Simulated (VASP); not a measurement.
# CeO2: structure and properties in VASP, part 3 of 11

What structure and properties does PBE + U give CeO2, and how near are they to the measured ones? The start is a cell from a database of measured crystal structures.

VASP 6.6.1, plane waves and PAW; the level of theory is named at each step.

Still holding for the runs below: DFT+U on an f shell has many metastable occupations, and no search among them was made.

So far, gap on the k-mesh (eV): step 2 (full relaxation (PBE + U)) 2.37; step 3 (second relaxation) 2.37.

### Step 4. Density, ELF and potential (PBE + U)

Level of this step: PBE, DFT+U (Ce f 5 eV), spin-polarised from a ferromagnetic start (one magnetic atom a cell); plane waves and PAW (Ce, O) (VASP).

A single point on the relaxed cell gives a clean self-consistent state, with density, ELF and potential written out.

The input, INCAR:

```
SYSTEM = CeO2
PREC = Accurate
ENCUT = 520
EDIFF = 1E-06
NELM = 100
ISMEAR = 0
SIGMA = 0.05
LREAL = .FALSE.
ALGO = Normal
GGA = PE
NBANDS = 19
ISPIN = 2
MAGMOM = 1 0 0
LDAU = .TRUE.
LDAUTYPE = 2
LDAUL = 3 -1
LDAUU = 5 0
LDAUJ = 0 0
LDAUPRINT = 1
LASPH = .TRUE.
LMAXMIX = 6
LORBIT = 11
LWAVE = .FALSE.
LCHARG = .TRUE.
ISIF = 2
LELF = .TRUE.
LVHAR = .TRUE.
```

The input, POSCAR:

```
CeO2
1.0
    0.0000000000      2.7505831653      2.7505831653
    2.7505831653      0.0000000000      2.7505831653
    2.7505831653      2.7505831653      0.0000000000
Ce O
1 2
Direct
    0.0000000000      0.0000000000      0.0000000000
    0.2500000000      0.2500000000      0.2500000000
    0.7500000000      0.7500000000      0.7500000000
```

The input, KPOINTS:

```
Automatic mesh
0
Gamma
6 6 6
0 0 0
```

Potentials, in the order of the species: Ce and O (PBE family, release 64).

On the command line:

```sh
$ mpirun -np 2 vasp_std
```

The log of the run:

```text
[banner, memory and clock lines left out]
running    2 mpi-ranks, on    1 nodes
 distrk:  each k-point on    2 cores,    1 groups
 distr:  one band on    1 cores,    2 groups

 POSCAR found type information on POSCAR CeO
 POSCAR found :  2 types and       3 ions
 LDA part: xc-table for (Slater+PW92), standard interpolation
|                                                                             |
|           W    W    AA    RRRRR   N    N  II  N    N   GGGG   !!!           |
|           W    W   A  A   R    R  NN   N  II  NN   N  G    G  !!!           |
|           W    W  A    A  R    R  N N  N  II  N N  N  G       !!!           |
|           W WW W  AAAAAA  RRRRR   N  N N  II  N  N N  G  GGG   !            |
|           WW  WW  A    A  R   R   N   NN  II  N   NN  G    G                |
|           W    W  A    A  R    R  N    N  II  N    N   GGGG   !!!           |
|                                                                             |
|     The number of bands has been changed from the values supplied in        |
|     The orbitals not found in the WAVECAR file will be initialized with     |
|     random numbers, which is usually adequate. For correlated               |
|     calculations, however, you should redo the groundstate calculation.     |
|     I found NBANDS = 19. Now, NBANDS = 20.                                  |
|                                                                             |

 POSCAR, INCAR and KPOINTS ok, starting setup
 FFT: planning ... GRIDC
 FFT: planning ... GRID_SOFT
 FFT: planning ... GRID
 WAVECAR not read
 entering main loop
       N       E                     dE             d eps       ncg     rms          rms(c)
DAV:   1     0.250876494150E+03    0.25088E+03   -0.11074E+04  1288   0.152E+03
DAV:   2     0.105573557582E+02   -0.24032E+03   -0.20425E+03  1592   0.294E+02
DAV:   3    -0.297819724502E+02   -0.40339E+02   -0.38220E+02  1536   0.143E+02
DAV:   4    -0.310003868475E+02   -0.12184E+01   -0.12167E+01  1900   0.250E+01
DAV:   5    -0.310933895329E+02   -0.93003E-01   -0.92979E-01  2100   0.522E+00    0.240E+01
DAV:   6    -0.251031419927E+02    0.59902E+01   -0.46502E+01  1804   0.442E+01    0.108E+01
DAV:   7    -0.248738422194E+02    0.22930E+00   -0.10368E+01  1956   0.447E+01    0.124E+01
DAV:   8    -0.245608492398E+02    0.31299E+00   -0.95715E-01  1900   0.814E+00    0.860E+00
DAV:   9    -0.246890851128E+02   -0.12824E+00   -0.33584E+00  1884   0.187E+01    0.777E+00
DAV:  10    -0.243970901411E+02    0.29199E+00   -0.53280E-01  2132   0.848E+00    0.355E+00
DAV:  11    -0.243978522101E+02   -0.76207E-03   -0.28836E-02  1696   0.107E+00    0.347E+00
DAV:  12    -0.243898719564E+02    0.79803E-02   -0.23162E-03  2260   0.324E-01    0.343E+00
DAV:  13    -0.243253514326E+02    0.64521E-01   -0.15478E-01  1836   0.466E+00    0.403E-01
DAV:  14    -0.243266997256E+02   -0.13483E-02   -0.10009E-02  1384   0.704E-01    0.382E-01
DAV:  15    -0.243253617085E+02    0.13380E-02   -0.24717E-03  2004   0.534E-01    0.179E-01
DAV:  16    -0.243254270773E+02   -0.65369E-04   -0.41672E-03  1832   0.733E-01    0.177E-01
DAV:  17    -0.243254365988E+02   -0.95215E-05   -0.30172E-04  1888   0.103E-01    0.160E-01
DAV:  18    -0.243252248884E+02    0.21171E-03   -0.24699E-04  1944   0.130E-01    0.896E-02
DAV:  19    -0.243251502581E+02    0.74630E-04   -0.12337E-04  1948   0.872E-02    0.666E-02
DAV:  20    -0.243251045228E+02    0.45735E-04   -0.78085E-05  1664   0.106E-01    0.259E-02
DAV:  21    -0.243251018943E+02    0.26285E-05   -0.14729E-05  2124   0.346E-02    0.113E-02
DAV:  22    -0.243251017900E+02    0.10429E-06   -0.21426E-06  1124   0.183E-02
   1 F= -.24325102E+02 E0= -.24325102E+02  d E =-.523235E-11  mag=     0.0000
```

The job ended after 53 s (2 MPI ranks of AMD EPYC 7R43, shared host; peak memory 0.27 GiB).

Parts of OUTCAR (step 4):

```text
  LATTYP: Found a face centered cubic cell.
 ALAT       =     5.5011663306

The static configuration has the point symmetry O_h .

 Found     16 irreducible k-points:

   k-points           NKPTS =     16   k-points in BZ     NKDIM =     16   number of bands    NBANDS=     20

   NELECT =      24.0000    total number of electrons

atom =   1  type =  1  l = 3

 onsite density matrix

spin component  1

  0.0386  0.0000  0.0103 -0.0000 -0.0000  0.0000 -0.0000
  0.0000  0.1384 -0.0000 -0.0000 -0.0000 -0.0000 -0.0000
  0.0103 -0.0000  0.0333 -0.0000 -0.0000 -0.0000 -0.0000
 -0.0000 -0.0000 -0.0000  0.0466  0.0000 -0.0000  0.0000
 -0.0000 -0.0000 -0.0000  0.0000  0.0333  0.0000 -0.0103
  0.0000 -0.0000 -0.0000 -0.0000  0.0000  0.0253  0.0000
 -0.0000 -0.0000 -0.0000  0.0000 -0.0103  0.0000  0.0386

spin component  2

  0.0386  0.0000  0.0103 -0.0000 -0.0000  0.0000 -0.0000
  0.0000  0.1384 -0.0000 -0.0000 -0.0000 -0.0000 -0.0000
  0.0103 -0.0000  0.0333 -0.0000 -0.0000 -0.0000 -0.0000
 -0.0000 -0.0000 -0.0000  0.0467  0.0000 -0.0000  0.0000
 -0.0000 -0.0000 -0.0000  0.0000  0.0333  0.0000 -0.0103
  0.0000 -0.0000 -0.0000 -0.0000  0.0000  0.0253  0.0000
 -0.0000 -0.0000 -0.0000  0.0000 -0.0103  0.0000  0.0386

 occupancies and eigenvectors

  o =  0.0253  v =  0.0000  0.0000 -0.0000  0.0000 -0.7906  0.0013 -0.6124  0.0000  0.0000  0.0000  0.0000  0.0000  0.0000  0.0000      0.0000  0.0000  0.0000  0.0000  0.0000  0.0000  0.0000  0.0000  0.0000  0.0000  0.0000  0.0000  0.0000  0.0000
  o =  0.0253  v = -0.6124 -0.0000  0.7906  0.0000 -0.0000 -0.0000 -0.0000  0.0000  0.0000  0.0000  0.0000  0.0000  0.0000  0.0000      0.0000  0.0000  0.0000  0.0000  0.0000  0.0000  0.0000  0.0000  0.0000  0.0000  0.0000  0.0000  0.0000  0.0000
  o =  0.0253  v =  0.0000 -0.0000 -0.0000 -0.0000 -0.0010 -1.0000 -0.0008  0.0000  0.0000  0.0000  0.0000  0.0000  0.0000  0.0000      0.0000  0.0000  0.0000  0.0000  0.0000  0.0000  0.0000  0.0000  0.0000  0.0000  0.0000  0.0000  0.0000  0.0000
  o =  0.0253  v =  0.0000  0.0000  0.0000  0.0000  0.0000  0.0000  0.0000  0.0000 -0.0000 -0.0000  0.0000 -0.7906  0.0001 -0.6124      0.0000  0.0000  0.0000  0.0000  0.0000  0.0000  0.0000  0.0000  0.0000  0.0000  0.0000  0.0000  0.0000  0.0000
  o =  0.0253  v =  0.0000  0.0000  0.0000  0.0000  0.0000  0.0000  0.0000 -0.6124 -0.0000  0.7906  0.0000 -0.0000 -0.0000 -0.0000      0.0000  0.0000  0.0000  0.0000  0.0000  0.0000  0.0000  0.0000  0.0000  0.0000  0.0000  0.0000  0.0000  0.0000
  o =  0.0253  v =  0.0000  0.0000  0.0000  0.0000  0.0000  0.0000  0.0000  0.0000  0.0000 -0.0000 -0.0000 -0.0001 -1.0000 -0.0000      0.0000  0.0000  0.0000  0.0000  0.0000  0.0000  0.0000  0.0000  0.0000  0.0000  0.0000  0.0000  0.0000  0.0000
  o =  0.0466  v = -0.0121 -0.0000 -0.0094 -0.0002  0.6123  0.0000 -0.7905  0.0000  0.0000  0.0000  0.0000  0.0000  0.0000  0.0000      0.0000  0.0000  0.0000  0.0000  0.0000  0.0000  0.0000  0.0000  0.0000  0.0000  0.0000  0.0000  0.0000  0.0000
  o =  0.0466  v =  0.7905 -0.0000  0.6123  0.0004  0.0094 -0.0000 -0.0121  0.0000  0.0000  0.0000  0.0000  0.0000  0.0000  0.0000      0.0000  0.0000  0.0000  0.0000  0.0000  0.0000  0.0000  0.0000  0.0000  0.0000  0.0000  0.0000  0.0000  0.0000
  o =  0.0466  v =  0.0004 -0.0000  0.0003 -1.0000 -0.0001  0.0000  0.0002  0.0000  0.0000  0.0000  0.0000  0.0000  0.0000  0.0000      0.0000  0.0000  0.0000  0.0000  0.0000  0.0000  0.0000  0.0000  0.0000  0.0000  0.0000  0.0000  0.0000  0.0000
  o =  0.0467  v =  0.0000  0.0000  0.0000  0.0000  0.0000  0.0000  0.0000 -0.0082 -0.0000 -0.0064  0.0010  0.6123  0.0000 -0.7905      0.0000  0.0000  0.0000  0.0000  0.0000  0.0000  0.0000  0.0000  0.0000  0.0000  0.0000  0.0000  0.0000  0.0000
  o =  0.0467  v =  0.0000  0.0000  0.0000  0.0000  0.0000  0.0000  0.0000  0.7905 -0.0000  0.6123  0.0005  0.0064 -0.0000 -0.0082      0.0000  0.0000  0.0000  0.0000  0.0000  0.0000  0.0000  0.0000  0.0000  0.0000  0.0000  0.0000  0.0000  0.0000
  o =  0.0467  v =  0.0000  0.0000  0.0000  0.0000  0.0000  0.0000  0.0000  0.0004 -0.0000  0.0003 -1.0000  0.0006  0.0000 -0.0008      0.0000  0.0000  0.0000  0.0000  0.0000  0.0000  0.0000  0.0000  0.0000  0.0000  0.0000  0.0000  0.0000  0.0000
  o =  0.1384  v =  0.0000  1.0000  0.0000  0.0000  0.0000 -0.0000 -0.0000  0.0000  0.0000  0.0000  0.0000  0.0000  0.0000  0.0000      0.0000  0.0000  0.0000  0.0000  0.0000  0.0000  0.0000  0.0000  0.0000  0.0000  0.0000  0.0000  0.0000  0.0000
  o =  0.1384  v =  0.0000  0.0000  0.0000  0.0000  0.0000  0.0000  0.0000  0.0000  1.0000  0.0000 -0.0000  0.0000 -0.0000 -0.0000      0.0000  0.0000  0.0000  0.0000  0.0000  0.0000  0.0000  0.0000  0.0000  0.0000  0.0000  0.0000  0.0000  0.0000

 E-fermi :   5.2607

 spin component 1
 k-point     1 :       0.0000    0.0000    0.0000
  band No.  band energies     occupation
    ...
      8       1.3846      1.00000
      9       1.3846      1.00000
     10       4.7392      1.00000
     11       4.7392      1.00000
     12       4.7392      1.00000
     13       7.5469      0.00000
     14       7.8960      0.00000
     15       7.8960      0.00000
     16       7.8960      0.00000
     17       8.2601      0.00000
    ...

 k-point     2 :       0.1667    0.0000    0.0000
  band No.  band energies     occupation
    ...
      8       1.6206      1.00000
      9       2.0149      1.00000
     10       4.4519      1.00000
     11       4.5982      1.00000
     12       4.5982      1.00000
     13       7.5766      0.00000
     14       7.8577      0.00000
     15       7.8577      0.00000
     16       7.8980      0.00000
     17       8.0729      0.00000
    ...

 k-point     3 :       0.3333    0.0000    0.0000
  band No.  band energies     occupation
    ...
      8       2.0559      1.00000
      9       3.2439      1.00000
     10       4.0565      1.00000
     11       4.4335      1.00000
     12       4.4335      1.00000
     13       7.5706      0.00000
     14       7.7543      0.00000
     15       7.7543      0.00000
     16       7.8390      0.00000
     17       7.9021      0.00000
    ...

 k-point     4 :       0.5000    0.0000    0.0000
  band No.  band energies     occupation
    ...
      8       2.2324      1.00000
      9       3.8604      1.00000
     10       3.8977      1.00000
     11       4.4382      1.00000
     12       4.4382      1.00000
     13       7.4027      0.00000
     14       7.7132      0.00000
     15       7.7132      0.00000
     16       7.9041      0.00000
     17       7.9156      0.00000
    ...

  Total       -0.0126053     -0.0126053     -0.0126053     -0.0000000      0.0000000      0.0000000
  in kB       -0.4852448     -0.4852448     -0.4852448     -0.0000000      0.0000000      0.0000000
  external PRESSURE =      -0.4852448 kB  Pullay stress =       0.0000000 kB

 POSITION                                       TOTAL-FORCE (eV/Angst)
 -----------------------------------------------------------------------------------
      0.00000      0.00000      0.00000         0.000000     -0.000000      0.000000
      1.37529      1.37529      1.37529        -0.000000     -0.000000     -0.000000
      4.12587      4.12587      4.12587         0.000000      0.000000      0.000000
 -----------------------------------------------------------------------------------
    total drift:                                0.000000     -0.000000      0.000000

  FREE ENERGIE OF THE ION-ELECTRON SYSTEM (eV)
  ---------------------------------------------------
  free  energy   TOTEN  =       -24.3251017900 eV

  energy  without entropy=      -24.3251017900  energy(sigma->0) =      -24.32510179

 magnetization (x)
# of ion       s       p       d       f       tot
--------------------------------------------------
    1        0.000   0.000  -0.000  -0.000  -0.000
    2        0.000   0.000   0.000   0.000   0.000
    3        0.000   0.000   0.000   0.000   0.000
--------------------------------------------------
tot          0.000   0.000  -0.000  -0.000   0.000

[... 6 parts as in an earlier step ...]

[... 10 further parts left out ...]
```

With spin, VASP writes an ELF for each channel.

This step gave:

```
SCF cycles          : 22
bands               : 20
free energy (TOTEN) : -24.33 eV
Fermi energy        : 5.261 eV
pressure            : -0.04852 GPa
```

Valence electrons inside each PAW sphere by angular momentum. Sphere charges, by row:

| atom | s (e) | p (e) | d (e) | f (e) | tot (e) |
| --- | --- | --- | --- | --- | --- |
| Ce1 | 2.01 | 5.815 | 0.91 | 0.699 | 9.433 |
| O2 | 1.571 | 3.445 | 0 | 0 | 5.016 |
| O3 | 1.571 | 3.445 | 0 | 0 | 5.016 |

ELF of up spins in the ac plane of a cell with a along [110], b along [-110] and c along [001] of the cube at fractional y = 0.000, with atoms of Ce and O within 0.2 Å of it. It is the smooth field of the valence electrons, not physical close to the nuclei.

Ten even steps from '_' (0.01) to '@' (0.86), each cell a mean:
```
++@@%%--..--::::**@@**++@@%%--..--::::**@@**
@@@@**--**%%##====%%@@@@@@**--**%%##====%%@@
##++::**@@%%%%##--==####++::**@@%%%%##--==##
....::%%%%**##@@++........::%%%%**##@@++....
____--%%@@%%%%@@**..______--%%@@%%%%@@**..__
____::++%%%%%%##==..______::++%%%%%%##==..__
______::------::..__________::------::..____
________........______________........______
____..--++****==::________..--++****==::____
____--##@@@@@@%%++..______--##@@@@@@%%++..__
____--%%@@####@@**..______--%%@@####@@**..__
==::::##%%**%%%%==..--==::::##%%**%%%%==..--
@@##====%%@@@@**--**@@@@##====%%@@@@**--**@@
%%@@##--==**++--++@@@@%%@@##--==**++--++@@@@
::%%@@==........##@@++::%%@@==........##@@++
```
Columns run along a (7.8 Å), rows up along c (5.5 Å), edges of the conventional cell, whose origin can differ from the input's. Atoms in or near the plane, at fractional coordinates: Ce at (0.00, 0.00), Ce at (0.50, 0.00), O at (0.25, 0.25), O at (0.75, 0.25), O at (0.25, 0.75), O at (0.75, 0.75).

Valence density in the ac plane of a cell with a along [110], b along [-110] and c along [001] of the cube at fractional y = 0.000, with atoms of Ce and O within 0.2 Å of it. It is the smooth field of the valence electrons, not physical close to the nuclei.

Ten even steps from '_' (0.0 e/Å³) to '@' (7.3 e/Å³), each cell a mean:
```
..::..__________..::::..::..__________..::::
::::..____....____..::::::..____....____..::
..______--++==..____....______--++==..____..
______..++@@%%::____________..++@@%%::______
________--**==..______________--**==..______
__________....__________________....________
____________________________________________
____________________________________________
____________________________________________
________..--::________________..--::________
______..==%%**::____________..==%%**::______
______..==@@##::____________..==@@##::______
....____..--::..__........____..--::..__....
::::..____________::::::::..____________::::
__::::__________..::..__::::__________..::..
```
Columns run along a (7.8 Å), rows up along c (5.5 Å), edges of the conventional cell, whose origin can differ from the input's. Atoms in or near the plane, at fractional coordinates: Ce at (0.00, 0.00), Ce at (0.50, 0.00), O at (0.25, 0.25), O at (0.75, 0.25), O at (0.25, 0.75), O at (0.75, 0.75).

Electrostatic potential energy in the ac plane of a cell with a along [110], b along [-110] and c along [001] of the cube at fractional y = 0.000, with atoms of Ce and O within 0.2 Å of it. With pseudopotentials it is smooth inside the atoms' cores, unlike the true potential.

Values in eV, 8 rows by 16 columns, each cell a mean:
```
-60 -37  -7   1   1  -2 -25 -55 -60 -37  -7   1   1  -2 -25 -55
-13  -5  -2 -33 -40  -9  -2 -11 -13  -5  -2 -33 -40  -9  -2 -11
  3   4   2 -23 -30  -3   4   3   3   4   2 -23 -30  -3   4   3
  5   5   5   4   4   4   5   5   5   5   5   4   4   4   5   5
  5   5   5   3   2   4   5   5   5   5   5   3   2   4   5   5
  1   3   1 -33 -40  -8   3   2   1   3   1 -33 -40  -8   3   2
-23 -11  -2 -23 -30  -6  -6 -20 -23 -11  -2 -23 -30  -6  -6 -20
-65 -44  -9   2   3  -3 -30 -62 -65 -44  -9   2   3  -3 -30 -62
```
Columns run along a (7.8 Å; values clipped at the 3rd and 97th percentile), rows up along c (5.5 Å), edges of the conventional cell, whose origin can differ from the input's. Atoms in or near the plane, at fractional coordinates: Ce at (0.00, 0.00), Ce at (0.50, 0.00), O at (0.25, 0.25), O at (0.75, 0.25), O at (0.25, 0.75), O at (0.75, 0.75).

In this run the pressure is -0.05 GPa, small enough to go on.

(Continued in part 4 of 11.)

[Lines on the potential files, build, host, timing and source positions are cut from VASP's logs without a mark.]

[Logs are printed without paths, hosts, clocks, repeated set-up lines and the standing remarks that a program may print on its own settings, such as how far it seeks lower states.]

[Hosts, paths, dates, database ids (printed as entryN), source tags and the programs' standing remarks are cut or masked in the printed files.]

[A measured line is paired with the nearest computed mode of its activity, which favours agreement.]

[In band tables of VASP the shares of atoms and orbitals are scaled to a sum of 1 inside the atoms' spheres.]
